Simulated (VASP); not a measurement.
# BaScO2F (P4/mmm) in VASP: notebook

Runs on BaScO2F. Level: PBEsol. Tasks: single point.

Everything below comes from runs of VASP 6.6.1. Logs are shortened: lines on timing, memory, paths and dates and some standing lists are left out, and cuts for length are marked.

### Step 1. The cell of the first run

The structure is tetragonal, space group P4/mmm (No. 123). The conventional cell has a = 4.039 Å, b = 4.039 Å, c = 3.874 Å, α = 90.00°, β = 90.00°, γ = 90.00°. Within 3.7 Å of Ba (site symmetry 4/mmm) lie 8 O at 2.80 Å and 4 F at 2.86 Å and 8 Sc at 3.45 Å. Sc (site symmetry 4/mmm) has 2 F at 1.94 Å and 4 O at 2.02 Å within 2.6 Å. O (site symmetry mmm) has 2 Sc at 2.02 Å and 4 Ba at 2.80 Å and 4 F at 2.80 Å and 4 O at 2.86 Å within 2.9 Å. F (site symmetry 4/mmm) has 2 Sc at 1.94 Å within 2.6 Å.

### Step 2. Single point, PBEsol (strain -0.040 along x and y, -0.080 along z)

INCAR reads:

```
PREC     = Accurate       # precision mode
ENCUT    = 1350           # plane-wave cutoff, eV
EDIFF    = 1E-6           # SCF threshold, eV
ISMEAR   = 0              # smearing method
SIGMA    = 0.05           # smearing width, eV
LREAL    = False          # projectors in reciprocal space
LASPH    = True           # aspherical terms in the spheres
NELM     = 120            # most SCF steps
ALGO     = Normal         # electronic algorithm
ISIF     = 2              # what is computed and relaxed
LWAVE    = False          # write WAVECAR
LCHARG   = False          # write CHGCAR
GGA      = PS             # functional
NBANDS   = 28             # bands
GGA_COMPAT= False
```

KPOINTS reads:

```
Automatic mesh
0
Gamma
  6 6 6
```

POSCAR reads:

```
BaScO2F
1.0
    4.0386691200      0.0000000000      0.0000000000
    0.0000000000      4.0386691200      0.0000000000
    0.0000000000      0.0000000000      3.8744999600
Ba Sc O F
1 1 2 1
Direct
    0.5000000000      0.5000000000      0.5000000000
    0.0000000000      0.0000000000      0.0000000000
    0.5000000000      0.0000000000      0.0000000000
    0.0000000000      0.5000000000      0.0000000000
    0.0000000000      0.0000000000      0.5000000000
```

Potentials or basis: VASP PAW PBE potentials, release 64 (Ba_sv, Sc_sv, O_h, F_h).

On the command line:

```sh
> cat potpaw_PBE.64/Ba_sv/POTCAR potpaw_PBE.64/Sc_sv/POTCAR potpaw_PBE.64/O_h/POTCAR potpaw_PBE.64/F_h/POTCAR > POTCAR
> mpirun -np 1 vasp_std > vasp.out
```

OUTCAR:

```text
PREC = Accurate
   ENCUT = 1350
   EDIFF = 1E-6
   ISMEAR = 0
   LREAL = False
   LASPH = True
   NELM = 120
   ISIF = 2
   GGA = PS

 ion  position               nearest neighbor table
   1  0.500  0.500  0.500-   3 2.80   4 2.80   3 2.80   4 2.80   3 2.80   3 2.80   4 2.80   4 2.80
                             5 2.86   5 2.86   5 2.86   5 2.86   2 3.45   2 3.45   2 3.45   2 3.45
   2  0.000  0.000  0.000-   5 1.94   5 1.94   3 2.02   4 2.02   4 2.02   3 2.02   1 3.45   1 3.45
                             1 3.45   1 3.45   1 3.45   1 3.45   1 3.45   1 3.45
   3  0.500  0.000  0.000-   2 2.02   2 2.02   1 2.80   1 2.80   1 2.80   1 2.80
   4  0.000  0.500  0.000-   2 2.02   2 2.02   1 2.80   1 2.80   1 2.80   1 2.80
   5  0.000  0.000  0.500-   2 1.94   2 1.94   1 2.86   1 2.86   1 2.86   1 2.86

  LATTYP: Found a simple tetragonal cell.
 ALAT       =     4.0386691200
 C/A-ratio  =     0.9593506784

  Lattice vectors:

 A1 = (   4.0386691200,   0.0000000000,   0.0000000000)
 A2 = (   0.0000000000,   4.0386691200,   0.0000000000)
 A3 = (   0.0000000000,   0.0000000000,   3.8744999600)

Analysis of symmetry for initial positions (statically):
=====================================================================
 Subroutine PRICEL returns:
 Original cell was already a primitive cell.

 Routine SETGRP: Setting up the symmetry group for a
 simple tetragonal supercell.

 Subroutine GETGRP returns: Found 16 space group operations
 (whereof 16 operations were pure point group operations)
 out of a pool of 16 trial point group operations.

The static configuration has the point symmetry D_4h.

Analysis of symmetry for dynamics (positions and initial velocities):
=====================================================================
 Subroutine PRICEL returns:
 Original cell was already a primitive cell.

 Routine SETGRP: Setting up the symmetry group for a
 simple tetragonal supercell.

 Subroutine GETGRP returns: Found 16 space group operations
 (whereof 16 operations were pure point group operations)
 out of a pool of 16 trial point group operations.

The dynamic configuration has the point symmetry D_4h.

 Subroutine INISYM returns: Found 16 space group operations
 (whereof 16 operations are pure point group operations),
 and found     1 'primitive' translations

----------------------------------------------------------------------------------------

                                     Primitive cell
[... 97 lines left out ...]
   EDIFF  = 0.1E-05   stopping-criterion for ELM
   LREAL  =      F    real-space projection
   EDIFFG = 0.1E-04   stopping-criterion for IOM
   NSW    =      0    number of steps for IOM
   IBRION =     -1    ionic relax: 0-MD 1-quasi-New 2-CG
   NFREE  =      0    steps in history (QN), initial steepest desc. (CG)
   ISIF   =      2    stress and relaxation
   ISYM   =      2    0-nonsym 1-usesym 2-fastsym
   POTIM  = 0.5000    time-step for ionic-motion
   TEBEG  =    0.0;   TEEND  =   0.0 temperature during run
   PSTRESS=    0.0 pullay stress
   NELECT =      40.0000    total number of electrons
   NUPDOWN=      -1.0000    fix difference up-down
   EMIN   =  10.00;   EMAX   =-10.00  energy-range for DOS
   EFERMI =   0.00;   METHOD = LEGACY
   ISMEAR =     0;   SIGMA  =   0.05  broadening in eV -4-tet -1-fermi 0-gaus
   EFERMI_NEDOS =   21; number of points for ismear=-14 and -15
   IALGO  =     38    algorithm
   IMIX   =      4    mixing-type and parameters
     AMIX     =   0.40;   BMIX     =  1.00
     AMIX_MAG =   1.60;   BMIX_MAG =  1.00
  volume/ion in A,a.u.               =      12.64        85.29
  Fermi-wavevector in a.u.,A,eV,Ry     =   1.405608  2.656213 26.881475  1.975733
  Thomas-Fermi vector in A             =   2.528052
   LORBIT       =      0    0 simple, 1 ext, 2 COOP (PROOUT), +10 PAW based schemes
   GGA     = PS    functional components
   LHFCALC =     F    Hartree Fock is set to
   AEXX    =    0.0000 exact exchange contribution
   IVDW    =     0    specifies the selected vdW correction
   LEPSILON=     F    determine dielectric tensor
   LRPA    =     F    only Hartree local field effects (RPA)
 non-spin polarized calculation
 Gauss-broadening in eV      SIGMA  =   0.05
  energy-cutoff  :     1350.00
  volume of cell :       63.20
 maximum number of plane-waves:      7156
   NGX = 25   NGY = 25   NGZ = 23

 number of electron      39.9999999 magnetization

 Free energy of the ion-electron system (eV)
  ---------------------------------------------------
  ext. energy  EPLUGINS =         0.00000000
  ---------------------------------------------------
  free energy    TOTEN  =       -37.79023304 eV

  energy without entropy =      -37.79023304  energy(sigma->0) =      -37.79023304

 E-fermi :   4.3977     XC(G=0): -11.5011

 val. band max:        4.0519082590   @ k =   0.5000   0.5000   0.5000
 cond. band min:       7.4415269687   @ k =   0.0000   0.0000   0.0000
 fundamental gap:      3.3896187097
 Fermi energy:         4.3976578521

 k-point     1 :       0.0000    0.0000    0.0000
  band No.  band energies     occupation
      1     -42.9290      2.00000
      2     -22.2182      2.00000
      3     -21.7665      2.00000
      4     -21.7144      2.00000
      5     -21.7144      2.00000
      6     -20.4136      2.00000
[... 733 lines left out ...]
     27      12.2486      0.00000
     28      12.9597      0.00000

 [... further k-points ...]

------------------------ aborting loop because EDIFF is reached ----------------------------------------

  FORCE on cell =-STRESS in cart. coord.  units (eV):
  Direction    XX          YY          ZZ          XY          YZ          ZX
  --------------------------------------------------------------------------------------
  -------------------------------------------------------------------------------------
  Total        6.7839977      6.7839977     11.1645125      0.0000000      0.0000000      0.0000000
  in kB      171.9903438    171.9903438    283.0467274      0.0000000      0.0000000      0.0000000
  external PRESSURE =     209.0091383 kB  Pullay stress =       0.0000000 kB

 VOLUME and BASIS-vectors are now :
 -----------------------------------------------------------------------------
  energy-cutoff  :     1350.00
  volume of cell :       63.20
      direct lattice vectors                 reciprocal lattice vectors
     4.038669120  0.000000000  0.000000000     0.247606320  0.000000000  0.000000000
     0.000000000  4.038669120  0.000000000     0.000000000  0.247606320  0.000000000
     0.000000000  0.000000000  3.874499960     0.000000000  0.000000000  0.258097822

 POSITION                                       TOTAL-FORCE (eV/Angst)
 -----------------------------------------------------------------------------------
      2.01933      2.01933      1.93725         0.000000      0.000000      0.000000
      0.00000      0.00000      0.00000         0.000000      0.000000      0.000000
      2.01933      0.00000      0.00000         0.000000      0.000000      0.000000
      0.00000      2.01933      0.00000         0.000000      0.000000      0.000000
      0.00000      0.00000      1.93725         0.000000      0.000000      0.000000
 -----------------------------------------------------------------------------------
    total drift:                                0.000000      0.000000      0.000000

  FREE ENERGIE OF THE ION-ELECTRON SYSTEM (eV)
  ---------------------------------------------------
  free  energy   TOTEN  =       -37.7902330435 eV

  energy  without entropy=      -37.7902330435  energy(sigma->0) =      -37.79023304
```

OSZICAR:

```text
N       E                     dE             d eps       ncg     rms          rms(c)
DAV:   1     0.725669840728E+03    0.72567E+03   -0.33981E+04  2240   0.312E+03
DAV:   2     0.104233743959E+03   -0.62144E+03   -0.60085E+03  2268   0.655E+02
DAV:   3    -0.336101548562E+02   -0.13784E+03   -0.13088E+03  3580   0.227E+02
DAV:   4    -0.441706889420E+02   -0.10561E+02   -0.10513E+02  3584   0.722E+01
DAV:   5    -0.443328267448E+02   -0.16214E+00   -0.16182E+00  3412   0.779E+00    0.224E+01
DAV:   6    -0.379719135369E+02    0.63609E+01   -0.32379E+01  3820   0.477E+01    0.113E+01
DAV:   7    -0.378810485050E+02    0.90865E-01   -0.20949E+00  3236   0.929E+00    0.668E+00
DAV:   8    -0.378009351178E+02    0.80113E-01   -0.47973E-01  3504   0.648E+00    0.836E-01
DAV:   9    -0.377905182318E+02    0.10417E-01   -0.44391E-02  3084   0.139E+00    0.310E-01
DAV:  10    -0.377901108286E+02    0.40740E-03   -0.90746E-03  3604   0.986E-01    0.871E-02
DAV:  11    -0.377902374227E+02   -0.12659E-03   -0.59645E-04  2976   0.199E-01    0.390E-02
DAV:  12    -0.377902371820E+02    0.24073E-06   -0.20681E-04  3132   0.989E-02    0.176E-02
DAV:  13    -0.377902331040E+02    0.40779E-05   -0.50736E-05  3400   0.447E-02    0.505E-03
DAV:  14    -0.377902330435E+02    0.60553E-07   -0.44966E-06  2788   0.161E-02
   1 F= -.37790233E+02 E0= -.37790233E+02  d E =-.223482E-24
```

stdout:

```text
POSCAR found type information on POSCAR BaScO F
 POSCAR found :  4 types and       5 ions
 scaLAPACK will be used
 -----------------------------------------------------------------------------
|                                                                             |
|                                                                             |
|     You enforced a specific xc type in the INCAR file but a different       |
|     I HOPE YOU KNOW WHAT YOU ARE DOING!                                     |
|                                                                             |
 -----------------------------------------------------------------------------

 LDA part: xc-table for (Slater+PW92), standard interpolation
 POSCAR, INCAR and KPOINTS ok, starting setup
 FFT: planning ... GRIDC
 FFT: planning ... GRID_SOFT
 FFT: planning ... GRID
 WAVECAR not read
 entering main loop
```

Wall time 11 min (1 thread of Intel Xeon Platinum 8375C at 2.90GHz (Ice Lake), shared host); peak memory 0.55 GiB.

What came out:

```yaml
Free_energy: -37.7902 eV
Pressure: 20.9 GPa
Band_gap_on_the_k_mesh: 3.39 eV (least direct gap 3.60 eV)
```

Stress tensor (GPa, compression positive):
```
17.20  0.00  0.00
 0.00 17.20  0.00
 0.00  0.00 28.30
```

Caveat: the cell differs from its parent crystal (strain -0.040 along x and y, -0.080 along z); the stress differs along the axes, from 17 to 28 GPa; the PAW data sets were made with another functional, which shifts forces and pressure a little; spin-orbit coupling is left out, which moves the levels of the heavy elements. A k mesh can miss the band edges.

### Step 3. Single point, PBEsol (strain +0.000 along x and y, +0.040 along z)

INCAR reads:

```
SYSTEM = BaScO2F
ALGO = Normal ; EDIFF = 1E-6
ENCUT = 1350 ; GGA = PS
GGA_COMPAT = .False. ; ISIF = 2
ISMEAR = 0 ; LASPH = .True.
LCHARG = .False. ; LREAL = .False.
LWAVE = .False. ; NBANDS = 28
NELM = 120 ; PREC = Accurate
SIGMA = 0.05
```

KPOINTS reads:

```
k-points
0
Gamma
  6 6 6
  0 0 0
```

Edit POSCAR of step 2 so:

```diff
@@ -2,5 +2,5 @@
 1.0
-    4.0386691200      0.0000000000      0.0000000000
-    0.0000000000      4.0386691200      0.0000000000
-    0.0000000000      0.0000000000      3.8744999600
+    4.2069470000      0.0000000000      0.0000000000
+    0.0000000000      4.2069470000      0.0000000000
+    0.0000000000      0.0000000000      4.3798695200
 Ba Sc O F
```

Potentials or basis: VASP PAW PBE potentials, release 64 (Ba_sv, Sc_sv, O_h, F_h).

On the command line:

```sh
> cat potpaw_PBE.64/Ba_sv/POTCAR potpaw_PBE.64/Sc_sv/POTCAR potpaw_PBE.64/O_h/POTCAR potpaw_PBE.64/F_h/POTCAR > POTCAR
> mpirun -np 1 vasp_std > vasp.out
```

It took 7.4 min on 1 thread of Intel Xeon Platinum 8259CL at 2.50GHz (Skylake/Cascade Lake), shared host; peak memory 0.63 GiB.

The run converged. Its results:

| Property | Result |
| --- | --- |
| Free energy | -38.1456 eV |
| Pressure | -8.0 GPa |
| Band gap on the k mesh | 2.79 eV (least direct gap 3.22 eV) |

Stress tensor (GPa, compression positive):
```
 -6.33   0.00   0.00
  0.00  -6.33   0.00
  0.00   0.00 -11.35
```

Levels at points of the mesh, in eV from the valence-band top:
| k point | band 18 | band 19 | band 20 | band 21 | band 22 | band 23 |
| --- | --- | --- | --- | --- | --- | --- |
| (0.00, 0.00, 0.00) | -1.20 | -0.43 | -0.43 | 2.79 | 2.79 | 2.87 |
| (0.50, 0.00, 0.00) | -1.78 | -1.61 | -1.24 | 3.17 | 4.28 | 4.52 |
| (0.50, 0.50, 0.00) | -2.51 | -2.51 | -0.07 | 3.71 | 4.60 | 4.60 |
| (0.00, 0.00, 0.50) | -1.93 | -0.56 | -0.56 | 3.51 | 3.76 | 3.76 |
| (0.50, 0.00, 0.50) | -1.34 | -1.31 | -1.09 | 3.53 | 4.79 | 4.87 |
| (0.50, 0.50, 0.50) | -1.53 | -1.53 | 0.00 | 3.94 | 4.87 | 4.87 |

Caveat: the cell differs from its parent crystal (strain +0.000 along x and y, +0.040 along z); the stress differs along the axes, from -11 to -6 GPa; the PAW data sets were made with another functional, which shifts forces and pressure a little; spin-orbit coupling is left out, which moves the levels of the heavy elements. A k mesh can miss the band edges.

### Step 4. Single point, PBEsol (strain +0.040 along x and y, -0.080 along z)

INCAR reads:

```
ALGO = Normal
EDIFF = 1E-6
ENCUT = 1350
GGA = PS
GGA_COMPAT = False
ISIF = 2
ISMEAR = 0
LASPH = True
LCHARG = False
LREAL = False
LWAVE = False
NBANDS = 28
NELM = 120
PREC = Accurate
SIGMA = 0.05
```

KPOINTS reads:

```
k-points
0
Gamma
  6 6 6
```

Edit POSCAR of step 3 so:

```diff
@@ -2,5 +2,5 @@
 1.0
-    4.2069470000      0.0000000000      0.0000000000
-    0.0000000000      4.2069470000      0.0000000000
-    0.0000000000      0.0000000000      4.3798695200
+    4.3752248800      0.0000000000      0.0000000000
+    0.0000000000      4.3752248800      0.0000000000
+    0.0000000000      0.0000000000      3.8744999600
 Ba Sc O F
```

On the command line:

```sh
> cat potpaw_PBE.64/Ba_sv/POTCAR potpaw_PBE.64/Sc_sv/POTCAR potpaw_PBE.64/O_h/POTCAR potpaw_PBE.64/F_h/POTCAR > POTCAR
> mpirun -np 1 vasp_std > vasp.out
```

It took 3 min on 1 thread of Intel Xeon 6975P-C (Granite Rapids), shared host; peak memory 0.63 GiB.

It converged, with:

```
Free energy            : -37.8656 eV
Pressure               : -2.7 GPa
Band gap on the k mesh : 2.99 eV (least direct gap 3.22 eV)
```

Stress tensor (GPa, compression positive):
```
-10.91   0.00   0.00
  0.00 -10.91   0.00
  0.00   0.00  13.84
```

Levels at points of the mesh, in eV from the valence-band top:
| k point | band 18 | band 19 | band 20 | band 21 | band 22 | band 23 |
| --- | --- | --- | --- | --- | --- | --- |
| (0.00, 0.00, 0.00) | -0.64 | -0.23 | -0.23 | 2.99 | 3.22 | 3.22 |
| (0.50, 0.00, 0.00) | -1.12 | -1.08 | -1.05 | 3.44 | 4.52 | 4.70 |
| (0.50, 0.50, 0.00) | -1.70 | -1.70 | -0.18 | 4.54 | 4.54 | 4.98 |
| (0.00, 0.00, 0.50) | -1.76 | -0.46 | -0.46 | 3.59 | 4.62 | 4.62 |
| (0.50, 0.00, 0.50) | -1.12 | -0.80 | -0.59 | 4.29 | 4.75 | 5.27 |
| (0.50, 0.50, 0.50) | -0.74 | -0.74 | 0.00 | 4.51 | 5.35 | 5.35 |

Caveat: the cell differs from its parent crystal (strain +0.040 along x and y, -0.080 along z); the stress differs along the axes, from -11 to 14 GPa; the PAW data sets were made with another functional, which shifts forces and pressure a little; spin-orbit coupling is left out, which moves the levels of the heavy elements. A k mesh can miss the band edges.

### Step 5. Single point, PBEsol (strain -0.040 along x and y, +0.000 along z)

INCAR reads:

```
SYSTEM = BaScO2F
ALGO     = Normal         ! electronic algorithm
EDIFF    = 1E-6           ! SCF threshold, eV
ENCUT    = 1350           ! plane-wave cutoff, eV
GGA      = PS             ! functional
GGA_COMPAT= .False.      
ISIF     = 2              ! what is computed and relaxed
ISMEAR   = 0              ! smearing method
LASPH    = .True.         ! aspherical terms in the spheres
LCHARG   = .False.        ! write CHGCAR
LREAL    = .False.        ! projectors in reciprocal space
LWAVE    = .False.        ! write WAVECAR
NBANDS   = 28             ! bands
NELM     = 120            ! most SCF steps
PREC     = Accurate       ! precision mode
SIGMA    = 0.05           ! smearing width, eV
```

KPOINTS reads:

```
k-points
0
Gamma
  6 6 6
  0 0 0
```

Edit POSCAR of step 4 so:

```diff
@@ -2,5 +2,5 @@
 1.0
-    4.3752248800      0.0000000000      0.0000000000
-    0.0000000000      4.3752248800      0.0000000000
-    0.0000000000      0.0000000000      3.8744999600
+    4.0386691200      0.0000000000      0.0000000000
+    0.0000000000      4.0386691200      0.0000000000
+    0.0000000000      0.0000000000      4.2114130000
 Ba Sc O F
```

On the command line:

```sh
> cat potpaw_PBE.64/Ba_sv/POTCAR potpaw_PBE.64/Sc_sv/POTCAR potpaw_PBE.64/O_h/POTCAR potpaw_PBE.64/F_h/POTCAR > POTCAR
> mpirun -np 1 vasp_std > vasp.out
```

It took 5.3 min on 1 thread of AMD EPYC 7R43 (Zen 3), shared host; peak memory 0.53 GiB.

Results (log left out):

- Free energy: -38.2169 eV
- Pressure: 6.3 GPa
- Band gap on the k mesh: 3.00 eV (least direct gap 3.36 eV)

Stress tensor (GPa, compression positive):
```
 9.77  0.00  0.00
 0.00  9.77  0.00
 0.00  0.00 -0.53
```

Levels at points of the mesh, in eV from the valence-band top:
```
           k point  band 16  band 17  band 18  band 19  band 20  band 21  band 22  band 23  band 24  band 25
(0.00, 0.00, 0.00)    -1.77    -1.40    -1.34    -0.37    -0.37     3.00     3.00     3.19     3.23     3.40
(0.50, 0.00, 0.00)    -2.12    -2.07    -2.04    -1.82    -1.08     3.50     4.66     5.27     5.36     5.57
(0.50, 0.50, 0.00)    -3.80    -3.30    -2.93    -2.93    -0.08     4.27     5.27     5.27     6.00     7.06
(0.00, 0.00, 0.50)    -2.44    -2.44    -2.28    -0.48    -0.48     3.87     4.29     4.29     5.14     5.18
(0.50, 0.00, 0.50)    -2.53    -2.15    -1.37    -1.15    -1.13     3.99     5.37     5.56     5.78     5.99
(0.50, 0.50, 0.50)    -3.28    -2.71    -1.63    -1.63     0.00     4.28     5.30     5.30     5.71     5.71
```

Caveat: the cell differs from its parent crystal (strain -0.040 along x and y, +0.000 along z); the stress differs along the axes, from -1 to 10 GPa; the PAW data sets were made with another functional, which shifts forces and pressure a little; spin-orbit coupling is left out, which moves the levels of the heavy elements. A k mesh can miss the band edges.

### Step 6. Overview

| cell | gap on the mesh (eV) | pressure (GPa) |
| --- | --- | --- |
| a = 4.039, b = 4.039, c = 3.874 Å, 5 atoms | 3.39 | 20.9 |
| a = 4.207, b = 4.207, c = 4.380 Å, 5 atoms | 2.79 | -8.0 |
| a = 4.375, b = 4.375, c = 3.874 Å, 5 atoms | 2.99 | -2.7 |
| a = 4.039, b = 4.039, c = 4.211 Å, 5 atoms | 3.00 | 6.3 |

Alike in all rows: task single point; level PBEsol; potentials or basis VASP PAW PBE potentials, release 64 (Ba_sv, Sc_sv, O_h, F_h); no spin polarisation; k mesh 6 × 6 × 6; cutoff (eV) 1350; smearing gaussian 0.05 eV.

Caveats: the PAW data sets were made with another functional, which shifts forces and pressure a little; spin-orbit coupling is left out, which moves the levels of the heavy elements; the stress differs along the axes, from 17 to 28 GPa (at least some runs); the stress differs along the axes, from -11 to -6 GPa (at least some runs); the stress differs along the axes, from -11 to 14 GPa (at least some runs); the stress differs along the axes, from -1 to 10 GPa (at least some runs).

Total energies depend on the potentials used, so only differences within one code and one set of settings carry meaning.
